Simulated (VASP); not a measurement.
# NbSi16N24 (a cell with a defect) in VASP: single point with PBE

Aim: the single point of NbSi16N24 (a cell with a defect) with PBE.

Everything below comes from runs of VASP 6.6.1. Logs are shortened: lines on timing, memory, paths and dates and some standing lists are left out, and cuts for length are marked.

### Step 1. The cell of the first run

The cell holds a defect, 41 atoms: a = 7.663 Å, b = 7.663 Å, c = 8.778 Å, α = 90.00°, β = 90.00°, γ = 120.00°.

### Step 2. Single point, PBE

Contents of INCAR:

```
SYSTEM = NbSi16N24
PREC     = Accurate       ! precision mode
ENCUT    = 520            ! plane-wave cutoff, eV
EDIFF    = 1E-6           ! SCF threshold, eV
ISMEAR   = -1             ! smearing method
SIGMA    = 0.01           ! smearing width, eV
LREAL    = Auto         
LASPH    = .True.         ! aspherical terms in the spheres
NELM     = 120            ! most SCF steps
ALGO     = Normal         ! electronic algorithm
ISIF     = 2              ! what is computed and relaxed
LWAVE    = .False.        ! write WAVECAR
LCHARG   = .True.         ! write CHGCAR
GGA      = PE             ! functional
LELF     = .True.         ! ELF
LVHAR    = .True.       
NBANDS   = 124            ! bands
NELECT   = 198.0        
GGA_COMPAT= .False.
```

Contents of KPOINTS:

```
Automatic mesh
0
Gamma
  2 2 2
  0.5 0.5 0.5
```

Contents of POSCAR:

```
NbSi16N24
1.0
    7.6633883346      0.0000000000      0.0000000000
   -3.8316941673      6.6366889768      0.0000000000
    0.0000000000      0.0000000000      8.7784169932
Si Nb N
16 1 24
Direct
    0.2316836103      0.8297018216      0.2582939163
    0.8372859719      0.6018169116      0.0847513750
    0.1756651703      0.4118428131      0.2543422604
    0.5886791454      0.7600853262      0.2516970925
    0.7797717808      0.1692422467      0.0848624382
    0.2301534029      0.8295460790      0.5810660487
    0.8235272141      0.5939639144      0.4183210229
    0.1710323834      0.4044203819      0.5852692655
    0.5867178037      0.7609374922      0.5839609847
    0.7582945483      0.1641165109      0.4173612925
    0.2314133413      0.8250963621      0.9141479012
    0.3985050565      0.2286493696      0.7352394163
    0.8216824024      0.5906264647      0.7491052483
    0.1689245941      0.4085467977      0.9106756793
    0.5907457618      0.7636635452      0.9159487231
    0.7598197717      0.1711380824      0.7494818096
    0.4130948094      0.2482694218      0.0908699381
    0.3321846929      0.6696600068      0.2504365509
    0.7024970001      0.3432897003      0.0851715870
    0.9710952539      0.6856583805      0.2514606516
    0.2945407533      0.9556193365      0.0842135369
    0.6576199311      0.6819264603      0.0825747490
    0.3330845009      0.3183361784      0.2610304288
    0.0394588416      0.3271072231      0.0831585556
    0.7053492405      0.0220586872      0.2483600398
    0.3284983042      0.6659306945      0.5864666870
    0.6945241298      0.3412635015      0.4134483605
    0.9672908867      0.6760491717      0.5863578686
    0.3056686705      0.9657537844      0.4198067045
    0.6673861108      0.6990383851      0.4181944139
    0.3235708493      0.3089907031      0.5875523449
    0.0251692172      0.3256973731      0.4181279346
    0.6979714726      0.0233610664      0.5857175501
    0.3321760475      0.6668092261      0.9147545947
    0.6586985968      0.3301747872      0.7516939478
    0.9696643630      0.6755788824      0.9143808479
    0.3009367317      0.9699099880      0.7501854617
    0.6661615650      0.6964481506      0.7509219155
    0.3200855092      0.3026420441      0.8992928292
    0.0179203619      0.3388048125      0.7498988557
    0.7029002835      0.0258583683      0.9178544870
```

Potentials or basis: VASP PAW PBE potentials, release 64 (Si, Nb_sv, N).

Command:

```
cat potpaw_PBE.64/Si/POTCAR potpaw_PBE.64/Nb_sv/POTCAR potpaw_PBE.64/N/POTCAR > POTCAR
mpirun -np 1 vasp_std > vasp.out
```

OUTCAR:

```text
SYSTEM = NbSi16N24
   PREC = Accurate
   ENCUT = 520
   EDIFF = 1E-6
   ISMEAR = -1
   LREAL = Auto
   LASPH = .True.
   NELM = 120
   ISIF = 2
   GGA = PE
   NELECT = 198.0

 ion  position               nearest neighbor table
   1  0.232  0.830  0.258-  29 1.68  20 1.73  21 1.74  18 1.75   6 2.83   3 3.01  11 3.02   2 3.04
                             4 3.04   7 3.06
   2  0.837  0.602  0.085-  19 1.72  20 1.72  36 1.74  22 1.77   7 2.93  13 2.95  17 3.02  11 3.02
                             1 3.04   4 3.09  15 3.11   5 3.12
   3  0.176  0.412  0.254-  23 1.68  18 1.72  32 1.75  24 1.76   8 2.91   4 2.95   1 3.01  14 3.02
                            17 3.04   5 3.04  10 3.13
   4  0.589  0.760  0.252-  18 1.73  30 1.73  25 1.74  22 1.78   9 2.92  15 2.95   3 2.95   1 3.04
                             7 3.05  10 3.06   5 3.09   2 3.09
   5  0.780  0.169  0.085-  19 1.71  25 1.74  24 1.74  41 1.75  10 2.92  16 2.95  14 3.02   3 3.04
                            15 3.07   4 3.09   2 3.12
   6  0.230  0.830  0.581-  29 1.68  37 1.75  28 1.75  26 1.76   1 2.83  11 2.92  12 2.98   9 3.03
                             8 3.06   7 3.06  13 3.10
   7  0.824  0.594  0.418-  27 1.68  30 1.74  28 1.76  20 1.77  13 2.90   2 2.93   4 3.05   9 3.06
                             1 3.06   6 3.06  10 3.07
   8  0.171  0.404  0.585-  31 1.66  26 1.75  32 1.76  40 1.77  14 2.86   3 2.91   9 2.98  12 2.99
                             6 3.06  16 3.09  10 3.12
   9  0.587  0.761  0.584-  26 1.73  30 1.74  33 1.75  38 1.75  15 2.91   4 2.92   8 2.98   6 3.03
                            10 3.06   7 3.06  13 3.07  16 3.10
  10  0.758  0.164  0.417-  27 1.66  33 1.75  25 1.76  32 1.78  16 2.92   5 2.92   9 3.06   4 3.06
                             7 3.07   8 3.12   3 3.13
  11  0.231  0.825  0.914-  21 1.73  37 1.73  34 1.73  36 1.74   6 2.92  14 2.98  15 3.02   2 3.02
                             1 3.02  13 3.09  12 3.12
  12  0.399  0.229  0.735-  31 1.66  37 1.74  35 1.75  39 1.76   6 2.98   8 2.99  16 3.02  13 3.04
                            11 3.12  14 3.13
  13  0.822  0.591  0.749-  28 1.73  38 1.74  35 1.75  36 1.75   7 2.90   2 2.95  16 3.01  12 3.04
                            15 3.06   9 3.07  11 3.09   6 3.10
  14  0.169  0.409  0.911-  39 1.72  40 1.73  34 1.73  24 1.75   8 2.86  11 2.98  15 3.01   3 3.02
                             5 3.02  16 3.07  12 3.13
  15  0.591  0.764  0.916-  38 1.73  34 1.73  41 1.75  22 1.77   9 2.91   4 2.95  14 3.01  11 3.02
                            13 3.06   5 3.07  16 3.09   2 3.11
  16  0.760  0.171  0.749-  40 1.74  35 1.74  33 1.74  41 1.77  10 2.92   5 2.95  13 3.01  12 3.02
                            14 3.07  15 3.09   8 3.09   9 3.10
  17  0.413  0.248  0.091-  23 1.80  39 1.95  21 1.95  19 1.96   2 3.02   3 3.04
  18  0.332  0.670  0.250-   3 1.72   4 1.73   1 1.75
  19  0.702  0.343  0.085-   5 1.71   2 1.72  17 1.96
  20  0.971  0.686  0.251-   2 1.72   1 1.73   7 1.77
  21  0.295  0.956  0.084-  11 1.73   1 1.74  17 1.95
  22  0.658  0.682  0.083-  15 1.77   2 1.77   4 1.78
  23  0.333  0.318  0.261-   3 1.68  17 1.80
  24  0.039  0.327  0.083-   5 1.74  14 1.75   3 1.76
  25  0.705  0.022  0.248-   5 1.74   4 1.74  10 1.76
  26  0.328  0.666  0.586-   9 1.73   8 1.75   6 1.76
  27  0.695  0.341  0.413-  10 1.66   7 1.68
  28  0.967  0.676  0.586-  13 1.73   6 1.75   7 1.76
  29  0.306  0.966  0.420-   6 1.68   1 1.68
  30  0.667  0.699  0.418-   4 1.73   9 1.74   7 1.74
  31  0.324  0.309  0.588-  12 1.66   8 1.66
  32  0.025  0.326  0.418-   3 1.75   8 1.76  10 1.78
  33  0.698  0.023  0.586-  16 1.74   9 1.75  10 1.75
  34  0.332  0.667  0.915-  11 1.73  15 1.73  14 1.73
  35  0.659  0.330  0.752-  16 1.74  12 1.75  13 1.75
  36  0.970  0.676  0.914-   2 1.74  11 1.74  13 1.75
  37  0.301  0.970  0.750-  11 1.73  12 1.74   6 1.75
  38  0.666  0.696  0.751-  15 1.73  13 1.74   9 1.75
  39  0.320  0.303  0.899-  14 1.72  12 1.76  17 1.95
  40  0.018  0.339  0.750-  14 1.73  16 1.74   8 1.77
  41  0.703  0.026  0.918-  15 1.75   5 1.75  16 1.77

  LATTYP: Found a hexagonal cell.
 ALAT       =     7.6633883346
 C/A-ratio  =     1.1455007380

  Lattice vectors:

 A1 = (   7.6633883346,   0.0000000000,   0.0000000000)
 A2 = (  -3.8316941673,   6.6366889768,   0.0000000000)
 A3 = (   0.0000000000,   0.0000000000,   8.7784169932)

Analysis of symmetry for initial positions (statically):
=====================================================================
 Subroutine PRICEL returns:
 Original cell was already a primitive cell.

 Routine SETGRP: Setting up the symmetry group for a
 hexagonal supercell.

 Subroutine GETGRP returns: Found  1 space group operations
 (whereof  1 operations were pure point group operations)
 out of a pool of 24 trial point group operations.

The static configuration has the point symmetry C_1 .

Analysis of symmetry for dynamics (positions and initial velocities):
[... 133 lines left out ...]
  Length of vectors
     0.075338772  0.075338772  0.056957878

  Shift w.r.t. Gamma in fractional coordinates (k-lattice)
     0.500000000  0.500000000  0.500000000

 Subroutine IBZKPT returns following result:
 ===========================================

 Found     12 irreducible k-points:

 Following reciprocal coordinates:
            Coordinates               Weight
  0.250000  0.250000  0.250000      2.000000
 -0.250000  0.500000  0.250000      2.000000
  0.500000  0.250000  0.250000      2.000000
 -0.250000 -0.250000  0.250000      2.000000
  0.250000  0.500000  0.250000      2.000000
  0.500000 -0.250000  0.250000      2.000000
 -0.250000  0.250000  0.250000      2.000000
 -0.250000  0.000000  0.250000      2.000000
  0.000000 -0.250000  0.250000      2.000000
  0.250000 -0.250000  0.250000      2.000000
  0.250000 -0.000000  0.250000      2.000000
  0.000000  0.250000  0.250000      2.000000
   k-points           NKPTS =     12   k-points in BZ     NKDIM =     12   number of bands    NBANDS=    124
   number of dos      NEDOS =    301   number of ions     NIONS =     41
   total plane-waves  NPLWV = 252000
   dimension x,y,z NGX =    60 NGY =   60 NGZ =   70
   dimension x,y,z NGXF=   120 NGYF=  120 NGZF=  140
   ions per type =              16   1  24
   NGX,Y,Z   is equivalent  to a cutoff of  13.02, 13.02, 13.26 a.u.
   NGXF,Y,Z  is equivalent  to a cutoff of  26.03, 26.03, 26.51 a.u.
 SYSTEM =  NbSi16N24
   PREC   = accura    normal or accurate (medium, high low for compatibility)
   ISTART =      0    job   : 0-new  1-cont  2-samecut
   ICHARG =      2    charge: 1-file 2-atom 10-const
   ISPIN  =      1    spin polarized calculation?
   LNONCOLLINEAR =      F non collinear calculations
   LSORBIT =      F    spin-orbit coupling
   LASPH  =      T    aspherical Exc in radial PAW
   ENCUT  =  520.0 eV  38.22 Ry    6.18 a.u.  14.25 14.25 16.32*2*pi/ulx,y,z
   NELM   =    120;   NELMIN=  2; NELMDL= -5     # of ELM steps
   EDIFF  = 0.1E-05   stopping-criterion for ELM
   LREAL  =      T    real-space projection
   EDIFFG = 0.1E-04   stopping-criterion for IOM
   NSW    =      0    number of steps for IOM
   IBRION =     -1    ionic relax: 0-MD 1-quasi-New 2-CG
   NFREE  =      0    steps in history (QN), initial steepest desc. (CG)
   ISIF   =      2    stress and relaxation
   ISYM   =      2    0-nonsym 1-usesym 2-fastsym
   POTIM  = 0.5000    time-step for ionic-motion
   TEBEG  =    0.0;   TEEND  =   0.0 temperature during run
   PSTRESS=    0.0 pullay stress
   NELECT =     198.0000    total number of electrons
   NUPDOWN=      -1.0000    fix difference up-down
   EMIN   =  10.00;   EMAX   =-10.00  energy-range for DOS
   EFERMI =   0.00;   METHOD = LEGACY
   ISMEAR =    -1;   SIGMA  =   0.01  broadening in eV -4-tet -1-fermi 0-gaus
   EFERMI_NEDOS =   21; number of points for ismear=-14 and -15
   IALGO  =     38    algorithm
   IMIX   =      4    mixing-type and parameters
     AMIX     =   0.40;   BMIX     =  1.00
     AMIX_MAG =   1.60;   BMIX_MAG =  1.00
  volume/ion in A,a.u.               =      10.89        73.49
  Fermi-wavevector in a.u.,A,eV,Ry     =   1.248438  2.359206 21.206013  1.558598
  Thomas-Fermi vector in A             =   2.382525
   LORBIT       =      0    0 simple, 1 ext, 2 COOP (PROOUT), +10 PAW based schemes
   GGA     = PE    functional components
   LHFCALC =     F    Hartree Fock is set to
   AEXX    =    0.0000 exact exchange contribution
   IVDW    =     0    specifies the selected vdW correction
   LEPSILON=     F    determine dielectric tensor
   LRPA    =     F    only Hartree local field effects (RPA)
 non-spin polarized calculation
  energy-cutoff  :      520.00
  volume of cell :      446.47
 maximum number of plane-waves:     12026
 NGX is ok and might be reduce to    60
   NGX = 29   NGY = 29   NGZ = 33

 number of electron     198.0000002 magnetization

 Free energy of the ion-electron system (eV)
  ---------------------------------------------------
  ext. energy  EPLUGINS =         0.00000000
  ---------------------------------------------------
  free energy    TOTEN  =      -325.08304133 eV

  energy without entropy =     -325.07884715  energy(sigma->0) =     -325.08094424

 E-fermi :   6.2754     XC(G=0): -10.6830

 val. band max:        6.2619022930   @ k =  -0.2500   0.0000   0.2500
 cond. band min:       6.2913784929   @ k =   0.2500   0.5000   0.2500
 fundamental gap:      0.0294761999
 Fermi energy:         6.2754350586

 k-point     1 :       0.2500    0.2500    0.2500
  band No.  band energies     occupation
      1     -48.3462      2.00000
      2     -24.7309      2.00000
      3     -24.6515      2.00000
      4     -24.5929      2.00000
      5     -11.4269      2.00000
      6     -11.0367      2.00000
[... 1357 lines left out ...]
    110      11.5255      0.00000
    111      11.8588      0.00000
 [bands above 111 left out]

------------------------ aborting loop because EDIFF is reached ----------------------------------------

  FORCE on cell =-STRESS in cart. coord.  units (eV):
  Direction    XX          YY          ZZ          XY          YZ          ZX
  --------------------------------------------------------------------------------------
  -------------------------------------------------------------------------------------
  Total       30.4498361     23.5275285     21.1545965     -0.2644159     -0.0220710      0.2787025
  in kB      109.2715329     84.4303103     75.9148646     -0.9488765     -0.0792036      1.0001449
  external PRESSURE =      89.8722359 kB  Pullay stress =       0.0000000 kB

 VOLUME and BASIS-vectors are now :
 -----------------------------------------------------------------------------
  energy-cutoff  :      520.00
  volume of cell :      446.47
      direct lattice vectors                 reciprocal lattice vectors
     7.663388335  0.000000000  0.000000000     0.130490581  0.075338772  0.000000000
    -3.831694167  6.636688977  0.000000000     0.000000000  0.150677545  0.000000000
     0.000000000  0.000000000  8.778416993     0.000000000  0.000000000  0.113915755

 POSITION                                       TOTAL-FORCE (eV/Angst)
 -----------------------------------------------------------------------------------
     -1.40368      5.50647      2.26741         0.013409      0.008060      0.059854
      4.11047      3.99407      0.74398        -0.016408     -0.131340     -0.096105
     -0.23187      2.73327      2.23272         0.104802     -0.257623     -0.069872
      1.59886      5.04445      2.20950         0.034037     -0.067205     -0.068054
      5.32721      1.12321      0.74496         0.210504      0.226515     -0.062915
     -1.41481      5.50544      5.10084         0.011156     -0.055318      0.017001
[... 33 lines left out ...]
     -1.16087      2.24854      6.58292        -0.106465     -0.107306     -0.051319
      5.28752      0.17161      8.05731        -0.029425      0.087545     -0.001554
 -----------------------------------------------------------------------------------
    total drift:                                0.007693      0.009209     -0.004868

  FREE ENERGIE OF THE ION-ELECTRON SYSTEM (eV)
  ---------------------------------------------------
  free  energy   TOTEN  =      -325.0830413313 eV

  energy  without entropy=     -325.0788471496  energy(sigma->0) =     -325.08094424
```

Wall time 74 min (1 thread of Intel Xeon 8259CL, shared host); peak memory 0.78 GiB.

Results:

* Free energy: -325.0830 eV
* Largest force: 0.316 eV/Å

Forces on the atoms (eV/Å):
```
Si   0.013  0.008  0.060
Si  -0.016 -0.131 -0.096
Si   0.105 -0.258 -0.070
Si   0.034 -0.067 -0.068
Si   0.211  0.227 -0.063
Si   0.011 -0.055  0.017
Si   0.000 -0.071  0.052
Si  -0.001  0.074 -0.079
Si  -0.033 -0.098  0.080
Si   0.177  0.172 -0.015
Si  -0.070 -0.064 -0.057
Si  -0.076  0.116  0.056
Si  -0.044 -0.010  0.056
Si   0.054 -0.053  0.146
Si  -0.002 -0.075  0.014
Si   0.113  0.142  0.046
Nb  -0.046 -0.089  0.099
N   -0.132 -0.010 -0.030
N   -0.113  0.140 -0.032
N   -0.034 -0.047  0.155
N   -0.025 -0.042 -0.011
N   -0.004  0.051 -0.002
N   -0.065  0.212 -0.060
N   -0.210 -0.104 -0.016
N   -0.024  0.059  0.043
N   -0.139 -0.079 -0.017
N   -0.050  0.193  0.047
N   -0.034  0.050 -0.171
N    0.229 -0.027 -0.044
N    0.060  0.033  0.002
N    0.111 -0.059  0.008
N   -0.088 -0.145 -0.047
N   -0.012  0.066 -0.034
N   -0.039  0.030  0.008
N    0.111  0.006 -0.039
N    0.060  0.059  0.097
N    0.044 -0.131  0.000
N    0.001  0.021 -0.024
N    0.059 -0.023  0.041
N   -0.106 -0.107 -0.051
N   -0.029  0.088 -0.002
```

Caveat: the cell carries a net charge on a neutralising background, which shifts energy and pressure; the cell is charged against a uniform background, so pressure and absolute levels hang on convention.
